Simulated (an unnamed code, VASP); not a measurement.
## TiSe2: VASP beside the unnamed code

One calculation is typed for both programs; each brings its own data sets. How far apart do they land? The cell is taken from a series of runs on this material, whose earlier steps may have relaxed, scaled, displaced or heated it; both programs get it as it stands.

Main program and level: unnamed code; plane waves, with VASP 6.6.1 beside it; PBE with D3(BJ).

### 1. The starting structure

The structure is trigonal, space group P-3m1 (No. 164). The conventional cell has a = 3.480 Å, b = 3.480 Å, c = 5.873 Å, α = 90.00°, β = 90.00°, γ = 120.00°. Nearest to Ti lie 6 Se at 2.54 Å. Nearest to Se lie 3 Ti at 2.54 Å. Farther neighbours and most contacts between anions are not listed.

Coordinates:

```
Ti Se
1.0
     3.47988    0.00000    0.00000
    -1.73994    3.01366    0.00000
     0.00000    0.00000    5.87290
Ti Se
1 2
Direct
  0.00000 0.00000 0.00000
  0.33333 0.66667 0.26470
  0.66667 0.33333 0.73530
```

### 2. VASP: relaxation of cell and atoms, PBE with D3(BJ)

The relaxed volume is the usual yardstick between codes: in a stiff, nearly cubic crystal its relative difference is about their pressure difference at one cell divided by the bulk modulus.

Lines of VASP's logs that name or quote its potential files are left out.

INCAR

```
SYSTEM = TiSe2
PREC = Accurate
ENCUT = 500
EDIFF = 1E-07
NELM = 120
ISMEAR = 1
SIGMA = 0.2
LREAL = .FALSE.
ALGO = Normal
GGA = PE
IVDW = 12
NBANDS = 18
LASPH = .TRUE.
LORBIT = 11
LWAVE = .FALSE.
LCHARG = .FALSE.
ISIF = 3
IBRION = 2
NSW = 80
EDIFFG = -0.005
GGA_COMPAT = .FALSE.
NELMIN = 4
```

POSCAR

```
TiSe2
1.0
    3.4798770000      0.0000000000      0.0000000000
   -1.7399380000      3.0136620000      0.0000000000
    0.0000000000      0.0000000000      5.8729040000
Ti Se
1 2
Direct
    0.0000000000      0.0000000000      0.0000000000
    0.3333332375      0.6666666667      0.2647044801
    0.6666664751      0.3333333333      0.7352956902
```

KPOINTS

```
Automatic mesh
0
Gamma
18 18 8
0 0 0
```

Potentials, in the order of the species: Ti_sv and Se (PBE family, release 64).

Started as:

```sh
> mpirun -np 1 vasp_std
```

Numbers of over 12 decimals in the logs are rounded to 6 here.

Log:

```text
[banner, memory and clock lines left out]
running    1 mpi-ranks, on    1 nodes
 distrk:  each k-point on    1 cores,    1 groups
 distr:  one band on    1 cores,    1 groups

 POSCAR found type information on POSCAR TiSe
 POSCAR found :  2 types and       3 ions
 LDA part: xc-table for (Slater+PW92), standard interpolation
 POSCAR, INCAR and KPOINTS ok, starting setup
 FFT: planning ... GRIDC
 FFT: planning ... GRID_SOFT
 FFT: planning ... GRID
 WAVECAR not read
 entering main loop
       N       E                     dE             d eps       ncg     rms          rms(c)
DAV:   1     0.198250787100E+03    0.19825E+03   -0.11302E+04  9584   0.128E+03
DAV:   2    -0.125670834338E+01   -0.19951E+03   -0.19443E+03 10114   0.332E+02
DAV:   3    -0.202296861909E+02   -0.18973E+02   -0.18428E+02 13700   0.967E+01
DAV:   4    -0.209581128327E+02   -0.72843E+00   -0.72704E+00 12326   0.176E+01
DAV:   5    -0.209815669069E+02   -0.23454E-01   -0.23447E-01 14058   0.290E+00    0.124E+01
DAV:   6    -0.197716442853E+02    0.12099E+01   -0.33874E+01 10694   0.432E+01    0.110E+01
DAV:   7    -0.183880974689E+02    0.13835E+01   -0.22668E+01 12190   0.320E+01    0.492E+00
DAV:   8    -0.181669098752E+02    0.22119E+00   -0.28553E+00 10714   0.129E+01    0.201E+00
DAV:   9    -0.181204275507E+02    0.46482E-01   -0.34285E-01 11068   0.442E+00    0.453E-01
DAV:  10    -0.181215372019E+02   -0.11097E-02   -0.18006E-02 11924   0.104E+00    0.237E-01
DAV:  11    -0.181220900806E+02   -0.55288E-03   -0.12960E-02 13980   0.749E-01    0.211E-01
DAV:  12    -0.181213208681E+02    0.76921E-03   -0.40946E-03 12658   0.422E-01    0.335E-02
DAV:  13    -0.181213346094E+02   -0.13741E-04   -0.70726E-05 10740   0.730E-02    0.212E-02
DAV:  14    -0.181213281357E+02    0.64737E-05   -0.32107E-05 14406   0.386E-02    0.669E-03
DAV:  15    -0.181213279848E+02    0.15098E-06   -0.22096E-06 10804   0.871E-03    0.243E-03
DAV:  16    -0.181213278355E+02    0.14924E-06   -0.31125E-07 10600   0.341E-03    0.835E-04
DAV:  17    -0.181213278166E+02    0.18958E-07   -0.39486E-08  6058   0.146E-03
   1 F= -.19472232E+02 E0= -.19472591E+02  d E =-.194722E+02
 curvature:   0.00 expect dE= 0.000E+00 dE for cont linesearch  0.000E+00
 trial: gam= 0.00000 g(F)=  0.215E-04 g(S)=  0.793E-04 ort = 0.000E+00 (trialstep = 0.100E+01)
 search vector abs. value=  0.101E-03
 bond charge predicted
       N       E                     dE             d eps       ncg     rms          rms(c)
DAV:   1    -0.181248069674E+02   -0.34791E-02   -0.18976E-02 10050   0.155E+00    0.264E-01
DAV:   2    -0.181248744891E+02   -0.67522E-04   -0.13932E-02 11254   0.990E-01    0.189E-01
DAV:   3    -0.181240124857E+02    0.86200E-03   -0.58167E-03 11196   0.508E-01    0.602E-02
DAV:   4    -0.181239602755E+02    0.52210E-04   -0.39636E-04 10436   0.169E-01    0.154E-02
DAV:   5    -0.181239659495E+02   -0.56739E-05   -0.28617E-05 12080   0.366E-02    0.107E-02
DAV:   6    -0.181239697341E+02   -0.37846E-05   -0.86696E-06 16746   0.134E-02    0.761E-03
DAV:   7    -0.181239705496E+02   -0.81552E-06   -0.28116E-06 10788   0.103E-02    0.155E-03
DAV:   8    -0.181239705884E+02   -0.38796E-07   -0.99671E-07 12718   0.485E-03
   2 F= -.19472232E+02 E0= -.19472592E+02  d E =0.379037E-06
 trial-energy change:    0.000000  1 .order   -0.000005   -0.000101    0.000091
 step:   0.4846(harm=  0.5249)  dis= 0.00035  next Energy=   -19.472256 (dE=-0.238E-04)
 bond charge predicted
       N       E                     dE             d eps       ncg     rms          rms(c)
DAV:   1    -0.181228558797E+02    0.11147E-02   -0.50282E-03 10000   0.795E-01    0.136E-01
DAV:   2    -0.181228685868E+02   -0.12707E-04   -0.36406E-03 11166   0.506E-01    0.969E-02
DAV:   3    -0.181226432605E+02    0.22533E-03   -0.15586E-03 11094   0.262E-01    0.321E-02
DAV:   4    -0.181226290624E+02    0.14198E-04   -0.10987E-04 10356   0.896E-02    0.806E-03
DAV:   5    -0.181226315495E+02   -0.24871E-05   -0.76586E-06 12070   0.194E-02    0.539E-03
DAV:   6    -0.181226333213E+02   -0.17718E-05   -0.22058E-06 16516   0.661E-03    0.387E-03
DAV:   7    -0.181226340836E+02   -0.76232E-06   -0.88366E-07 10748   0.578E-03    0.724E-04
DAV:   8    -0.181226340688E+02    0.14828E-07   -0.23179E-07  9528   0.271E-03
   3 F= -.19472257E+02 E0= -.19472616E+02  d E =-.242896E-04
 curvature:  -0.26 expect dE=-0.425E-06 dE for cont linesearch -0.403E-07
 trial: gam=-0.02297 g(F)=  0.190E-06 g(S)=  0.144E-05 ort = 0.395E-05 (trialstep = 0.897E+00)
 search vector abs. value=  0.150E-05
 reached required accuracy - stopping structural energy minimisation
```

Hardware: 1 MPI rank of Intel Xeon 6975P-C (Granite Rapids), shared host.

Parts of OUTCAR (step 2):

```text
ion  position               nearest neighbor table
   1  0.000  0.000  0.000-   3 2.54   3 2.54   2 2.54   3 2.54   2 2.54   2 2.54
   2  0.333  0.667  0.265-   1 2.54   1 2.54   1 2.54
   3  0.667  0.333  0.735-   1 2.54   1 2.54   1 2.54

  LATTYP: Found a hexagonal cell.
 ALAT       =     3.4798770000
 C/A-ratio  =     1.6876757426

 Subroutine GETGRP returns: Found 12 space group operations
 (whereof 12 operations were pure point group operations)

The static configuration has the point symmetry D_3d.

 Found    266 irreducible k-points:

   k-points           NKPTS =    266   k-points in BZ     NKDIM =    266   number of bands    NBANDS=     18

   dimension x,y,z NGX =    28 NGY =   28 NGZ =   48
   dimension x,y,z NGXF=    56 NGYF=   56 NGZF=   96

   ENCUT  =  500.0 eV  36.75 Ry    6.06 a.u.   6.34  6.34 10.71*2*pi/ulx,y,z

   NELECT =      24.0000    total number of electrons

 k-points in reciprocal lattice and weights: Automatic mesh
   0.00000000  0.00000000  0.00000000       0.000
   0.05555556 -0.00000000  0.00000000       0.002
   0.11111111 -0.00000000  0.00000000       0.002
   0.16666667  0.00000000  0.00000000       0.002
   0.22222222 -0.00000000  0.00000000       0.002
   0.27777778 -0.00000000  0.00000000       0.002
   0.33333333 -0.00000000  0.00000000       0.002
   0.38888889  0.00000000  0.00000000       0.002
   0.44444444 -0.00000000  0.00000000       0.002
[...]
0.33333333  0.27777778  0.50000000       0.005
   0.33333333  0.33333333  0.50000000       0.001

 Edisp (eV)   -1.34826

 average (electrostatic) potential at core
       1 -76.2467       2 -52.7343       3 -52.7343

 E-fermi :   5.3632

 k-point     1 :       0.0000    0.0000    0.0000
  band No.  band energies     occupation
    ...
      5      -8.8331      2.00000
      6      -7.2339      2.00000
      7      -0.2988      2.00000
      8       3.1328      2.00000
      9       3.1328      2.00000
     10       5.7187     -0.03064
     11       5.8820     -0.00151
     12       5.8820     -0.00151
     13       5.9392     -0.00036
     14       5.9843     -0.00010
    ...

 k-point     2 :       0.0556   -0.0000    0.0000
  band No.  band energies     occupation
    ...
      6      -7.2212      2.00000
      7      -0.2515      2.00000
      8       3.0449      2.00000
      9       3.1421      2.00000
     10       5.3934      0.74817
     11       5.5614     -0.04829
     12       5.6956     -0.04047
     13       5.9097     -0.00077
     14       6.2471     -0.00000
     15       6.2705     -0.00000
    ...

 k-point     3 :       0.1111   -0.0000    0.0000
  band No.  band energies     occupation
    ...
      7      -0.1117      2.00000
      8       2.8124      2.00000
      9       3.1669      2.00000
     10       4.6277      2.00000
     11       5.1930      2.00399
     12       5.5670     -0.05398
     13       5.8630     -0.00233
     14       6.4194     -0.00000
     15       6.5321     -0.00000
     16       8.4424     -0.00000
    ...

 Edisp (eV)   -1.34962

  Total       0.00440     0.00440    -0.00713     0.00000     0.00000    -0.00000
  in kB       0.11437     0.11437    -0.18542     0.00000     0.00000    -0.00000
  external pressure =        0.01 kB  Pullay stress =        0.00 kB

  energy-cutoff  :      500.00
  volume of cell :       61.65
      direct lattice vectors                 reciprocal lattice vectors
     3.481034357  0.000000000  0.000000000     0.287270937  0.165855899 -0.000000000
    -1.740516678  3.014664300  0.000000000    -0.000000000  0.331711892 -0.000000000
     0.000000000  0.000000000  5.874545332     0.000000000 -0.000000000  0.170225940

 POSITION                                       TOTAL-FORCE (eV/Angst)
 -----------------------------------------------------------------------------------
     -0.00000      0.00000      0.00000         0.000000      0.000000      0.000000
     -0.00000      2.00978      1.55537         0.000000      0.000000      0.001402
      1.74052      1.00489      4.31918        -0.000000     -0.000000     -0.001402
 -----------------------------------------------------------------------------------
    total drift:                                0.000330     -0.000000     -0.000294

  FREE ENERGIE OF THE ION-ELECTRON SYSTEM (eV)
  ---------------------------------------------------
  free  energy   TOTEN  =       -19.4722566473 eV

  energy  without entropy=      -19.4733347787  energy(sigma->0) =      -19.47261602

 reached required accuracy - stopping structural energy minimisation

 total charge
# of ion       s       p       d       tot
------------------------------------------
    1        2.181   6.166   1.857  10.204
    2        1.475   2.358   0.039   3.872
    3        1.475   2.358   0.039   3.872
--------------------------------------------------
tot          5.132  10.881   1.935  17.948

[... 3 further parts left out ...]
```

CONTCAR:

```
TiSe2
   1.00000000000000
     3.4810343567306532    0.0000000001920184    0.0000000000000000
    -1.7405166780327410    3.0146643003496720    0.0000000000000000
     0.0000000000000000    0.0000000000000000    5.8745453323640024
  Ti              Se
     1     2
Direct
     0.0000000000000000    0.0000000000000000    0.0000000000000000
     0.3333332374999998    0.6666666667000030    0.2647639785041183
     0.6666664751000013    0.3333333332999970    0.7352361917958797
```

### 3. The unnamed code: relaxation of cell and atoms, PBE with D3(BJ)

The unnamed code runs on its PAW soft_1 files.

The same cell, functional, mesh and smearing now go to the unnamed code, which takes its cutoff from its data sets.

input.yaml

```yaml
crystal:
  lattice:
    - [3.4798768716, 0.0, 0.0]
    - [-1.7399384358, 3.0136617728, 0.0]
    - [0.0, 0.0, 5.8729041665]
  atoms:
    - { symbol: Ti, position: [0.0, 0.0, 0.0] }
    - { symbol: Se, position: [0.3333333333, 0.6666666667, 0.2647043903] }
    - { symbol: Se, position: [0.6666666667, 0.3333333333, 0.7352956097] }
kpoints:
  mp_grid: { grid: [18, 18, 8] }
hamiltonian:
  xc: pbe
  dispersion: d3bj
  pseudopotentials: { kind: paw, paw: { folder: soft_1 } }
scf:
  occupations: { method: methfessel_paxton, width: 0.2 }
output:
  forces: true
  stress: true
  eigenvalues: true
relax:
  adjacent_minimum: "off"
  f_tol: 0.001
  max_steps: 60
  cell: { stress_tol: 0.01 }
```

Started as:

```sh
> dft run input.yaml --threads 4 --pin off --max-ram 15360MiB --backend cpu --events-out ev --progress --plain --runs-dir out
```

Log:

```text
Engine: dft, aarch64-unknown-linux-gnu
Pseudopotentials: kind: paw
Pseudopotential: Ti, paw, valence charge 12, recommended cutoff 420 eV (normal), soft_1/Ti.paw
Pseudopotential: Se, paw, valence charge 16, recommended cutoff 420 eV (normal), soft_1/Se.paw
Functional definition: PBE
  parameter kappa = 0.804
  parameter beta = 0.066725
  exchange = pbe_x(kappa = kappa, mu = beta*pi^2/3)
  correlation = pbe_c(beta = beta)
Crystal: 3 atoms, lattice volume = 61.590 Å³
Basis set: ecut = 420 eV, 1201 PW (Γ), exchange–correlation on 48×48×80 points (8 copies of the dense FFT grid, shifted against one another)
Bands: 27, of which v1, the nominal top of the filled ones, is band 22 counted from 1 (21 counted from 0)
Symmetry: 12 space group operations
Space group: P-3m1 (ITA 164), of the structure as read, at distance tolerance 3.9e-5 Å
k-points: 266 of 2592
Non-local potential: Ti, projectors of the file, l = 0: 3, l = 1: 2, l = 2: 3, l = 3: 1
Non-local potential: Se, projectors of the file, l = 0: 2, l = 1: 2, l = 2: 3, l = 3: 1
PAW form: soft (Blöchl's): semilocal exchange-correlation on the pseudo side does not see the compensation charge
PAW one-centre angular grid: Ti, 590 points (default); XC on 64 Gauss nodes
PAW one-centre angular grid: Se, 590 points (default); XC on 64 Gauss nodes
Initial density: superposition of atomic densities (chi_scale 0.1, normalization cell, long waves kept (reshape's long-wave potential 0.07 eV rms))
Initial wavefunctions: pseudopotential atomic-orbital guess
Functional: x = pbe(κ = 0.804, μ = 0.219515), c = pbe(β = 0.066725)
SCF iter   1: F=—  HF=-13447.788134 eV  |F-HF|=—  |Δ(HF+E_count)|=         —  Δρ=2.14e-1  dr2=7.06e1  ethr=3.10e-3  ⟨swp⟩=4.2  Hψ=25245  notcnv=0
preconditioner: auto → Kerker (q_TF=auto, 2.580 Å⁻¹)  [metal: Δε(μ)=0.007 eV  Ē_g=6.314 eV  σ=0.200 eV  W_gap=0.03  n_scr=22 (ndim 8)  ℏωp=18.9 eV  f_vac=0.005  D(μ)=3.71/eV (n_scr^D=36)]
SCF iter   2: F=—  HF=-13444.673484 eV  |F-HF|=—  |Δ(HF+E_count)|=    3.11e0  S|Δr|=    0.00e0  Δρ=1.13e-1  dr2=2.38e1  ethr=3.10e-3  ⟨swp⟩=2.2  Hψ=10572  notcnv=0  defer=22
SCF iter   3: F=—  HF=-13442.707499 eV  |F-HF|=—  |Δ(HF+E_count)|=    1.97e0  S|Δr|=    0.00e0  Δρ=3.30e-2  dr2=2.13e0  ethr=3.10e-3  ⟨swp⟩=2.5  Hψ=10274  notcnv=0  defer=22
SCF iter   4: F=—  HF=-13442.507542 eV  |F-HF|=—  |Δ(HF+E_count)|=   2.00e-1  S|Δr|=    0.00e0  Δρ=9.80e-3  dr2=1.48e-1  ethr=3.10e-3  ⟨swp⟩=2.1  Hψ=10198  notcnv=0  defer=1
SCF iter   5: F=—  HF=-13442.491044 eV  |F-HF|=—  |Δ(HF+E_count)|=   1.65e-2  S|Δr|=    0.00e0  Δρ=2.61e-3  dr2=7.17e-3  ethr=3.36e-4  ⟨swp⟩=3.0  Hψ=14086  notcnv=0  defer=1
SCF iter   6: F=—  HF=-13442.488759 eV  |F-HF|=—  |Δ(HF+E_count)|=   2.29e-3  S|Δr|=    0.00e0  Δρ=2.07e-3  dr2=3.43e-3  ethr=1.63e-5  ⟨swp⟩=2.0  Hψ=12788  notcnv=0  defer=1
[...]
SCF iter   2: F=—  HF=-13442.489433 eV  |F-HF|=—  |Δ(HF+E_count)|=   2.83e-5  S|Δr|=    0.00e0  Δρ=8.32e-7  dr2=6.26e-10  ethr=1.00e-12  ⟨swp⟩=3.5  Hψ=19261  notcnv=0
SCF iter   3: F=—  HF=-13442.489433 eV  |F-HF|=—  |Δ(HF+E_count)|=  1.35e-10  S|Δr|=    0.00e0  Δρ=4.38e-7  dr2=5.94e-11  ethr=1.00e-12  ⟨swp⟩=2.0  Hψ=8785  notcnv=0
SCF iter   4: F=—  HF=-13442.489433 eV  |F-HF|=—  |Δ(HF+E_count)|=  1.64e-11  S|Δr|=    0.00e0  Δρ=2.84e-7  dr2=3.13e-11  ethr=1.00e-12  ⟨swp⟩=1.0  Hψ=7182  notcnv=0
SCF iter   5: F=—  HF=-13442.489433 eV  |F-HF|=—  |Δ(HF+E_count)|=  5.46e-12  S|Δr|=    0.00e0  Δρ=1.62e-7  dr2=1.05e-11  ethr=1.00e-12  ⟨swp⟩=1.0  Hψ=7182  notcnv=0
SCF iter   6: F=-13442.489433 eV  HF=-13442.489433 eV  |F-HF|=3.64e-12  |Δ(HF+E_count)|=  5.46e-12  S|Δr|=    0.00e0  Δρ=3.57e-8  dr2=4.79e-13  ethr=1.00e-12  ⟨swp⟩=4.0  Hψ=28685  notcnv=0
SCF 4 converged in 6 iterations: F = -13442.489433 eV  dr2 = 4.79e-13
relax step   4: F+E_penalty+E_count = -13442.48943317 eV  Δ(F+E_penalty+E_count) = -4.356e-7 eV  max|allowed force component| = 3.743e-4 eV/Å  Δτ_max = 0.0000 Å  P = -0.001 GPa  Ω = 61.594 Å³  stress off target by 5.53e-3 GPa  SCF on the basis re-selected at this cell (its energy is not comparable with the rows above)  (6 SCF iters)
basis re-selected at this cell: Δ(F+E_penalty+E_count) = -4.356e-7 eV, ΔP = -0.000 GPa vs the last step (what re-selecting the basis moved, of the pressure what is left beyond the Pulay correction that the steps carried, after the strain that the cell walked since its last selection, with what the two solves' SCF thresholds leave and, on support functions, any second-order correction that the steps lacked; it is no m [...]
SCF converged after 6 iterations
Stability not checked: this state was not tested for a lower state beside it, because cold or Methfessel-Paxton smearing, or corrected tetrahedra, fill the levels in a way that the test cannot read (fill_not_monotonic; see scf.lower_state_search)
Free energy (F): -13442.489433 eV
Harris-Foulkes:  -13442.489433 eV  (|F-HF|=3.64e-12)
Internal energy: -13442.490503 eV  (E = F + TS)
E sigma→0 (E₀):  -13442.489701 eV
Entropy (-TS):   0.001070 eV (0.357 meV/atom)
Fermi energy:    10.153280 eV
--- Per-component energies (eV) ---
  E_band       = -902.695059
  E_kinetic    = 502.700329
  E_local      = -6035.216496  (includes V_loc(G=0)·N_el)
  E_nonlocal   = -649.084193
  E_hartree    = 3077.638221
  E_xc         = -287.829218
  E_vxc        = -328.212564  (∫ρ·V_xc dr)
  E_paw        = -5301.231657  (= ΣΔE_a)
  E_vpaw       = -548.157772  (= ΣTr[D̂ρ^β])
  E_aug_tail   = -0.000800  (compensation charges beyond the density's cutoff)
  E_ewald      = -4748.115534
  E_disp       = -1.351156  (pairwise vdW)
  E_smearing   = 0.001070  (= −TS)
  E_closure    = 0.000000  (closes the sum)
  Σ components = -13442.489433   (vs F -13442.489433, Δ=0.00e0)
--- Forces (eV/Å), atoms counted from 1 ---
  atom   1  Ti     0.00000000     0.00000000     0.00000000
  atom   2  Se     0.00000000     0.00000000    -0.00037429
  atom   3  Se    -0.00000000    -0.00000000     0.00037429
  max |Σ_I F_I| component: 2.89e-19 eV/Å
--- Stress (GPa, compression-positive) ---
        0.001343      -0.000000      -0.000000
       -0.000000       0.001343       0.000000
       -0.000000       0.000000      -0.005527
  P = ⅓ Tr σ = -0.0009 GPa (-0.009 kbar)
--- Band table (eV; the first three rows and the last of 266) ---
  k-point 0: bands = [... 18 lower, 7.9158, 10.5065, 10.6749, 10.6749, 10.7325, 10.7723, 10.7723, 13.4648, ... 1 higher]
  k-point 1: bands = [... 18 lower, 7.9269, 9.8718, 10.6681, 10.6681, 10.7271, 10.7271, 11.0866, 13.5318, ... 1 higher]
  k-point 2: bands = [... 18 lower, 7.9542, 8.9381, 10.6029, 10.6029, 10.6721, 10.6721, 11.3094, 13.6900, ... 1 higher]
  k-point 265: bands = [... 18 lower, 6.3228, 6.7563, 8.0450, 8.0450, 11.4164, 11.4250, 11.4250, 13.7666, ... 1 higher]
--- Relaxed structure (3 steps of the walk, 2 accepted, 1 SCFs on fresh bases) ---
  F+E_penalty+E_count = -13442.48943317 eV   max|allowed force component| = 3.743e-4 eV/Å   (the final SCF, on the basis selected at the relaxed cell)
  cell:  # Å, volume = 61.5942 Å³
    - [3.480269, 0.0, 0]
    - [-1.740134, 3.014001, 0]
    - [0, 0, 5.871968]
  atoms:
    - { symbol: Ti, position: [0, 0, 0] }
    - { symbol: Se, position: [0.333333, 0.666667, 0.264658] }
    - { symbol: Se, position: [0.666667, 0.333333, 0.735342] }
```

The job ended after 20 s (4 threads of Arm Neoverse V2, shared host; peak memory 0.66 GiB).

### 4. Side by side

Known differences besides the potentials themselves: the data sets hold 44 valence electrons in the unnamed code (on its PAW soft_1 files) and 24 in VASP; the cutoff is 420 eV in the unnamed code and 500 eV in VASP; the unnamed code adds a Pulay correction to the stress that steers its cell, VASP none. Total energies have different zeros and are not compared.

The two programs side by side:

| quantity | unnamed code | VASP | difference |
| --- | --- | --- | --- |
| volume (Å³) | 61.59 | 61.65 | -0.09 % |
| edge a after relaxation, in the typed setting (Å) | 3.480 | 3.481 | -0.02 % |
| edge c after relaxation, in the typed setting (Å) | 5.872 | 5.875 | -0.04 % |

### 5. What came out

```json
{"difference in volume (relaxation of cell and atoms, PBE with D3(BJ))": "-0.088 %"}
```

The difference in volume is -0.088 % (relaxation of cell and atoms, PBE with D3(BJ)), within the 1.2 % picked in this series as the mark of a large difference, as far as the stopping tolerances let one tell. The data sets hold unlike numbers of valence electrons (44 in the unnamed code and 24 in VASP), so part of the differences may come from the potentials. How closely two codes agree says nothing of how well the functional describes the real material.

[Lines on the potential files, build, host, timing and source positions are cut from VASP's logs without a mark.]

[Logs are printed without paths, hosts, clocks, repeated set-up lines and the standing remarks that a program may print on its own settings, such as how far it seeks lower states.]

[Hosts, paths, dates, database ids (printed as entryN), source tags and the programs' standing remarks are cut or masked in the printed files.]

[VASP runs that did not converge can be left out without a line of their own.]
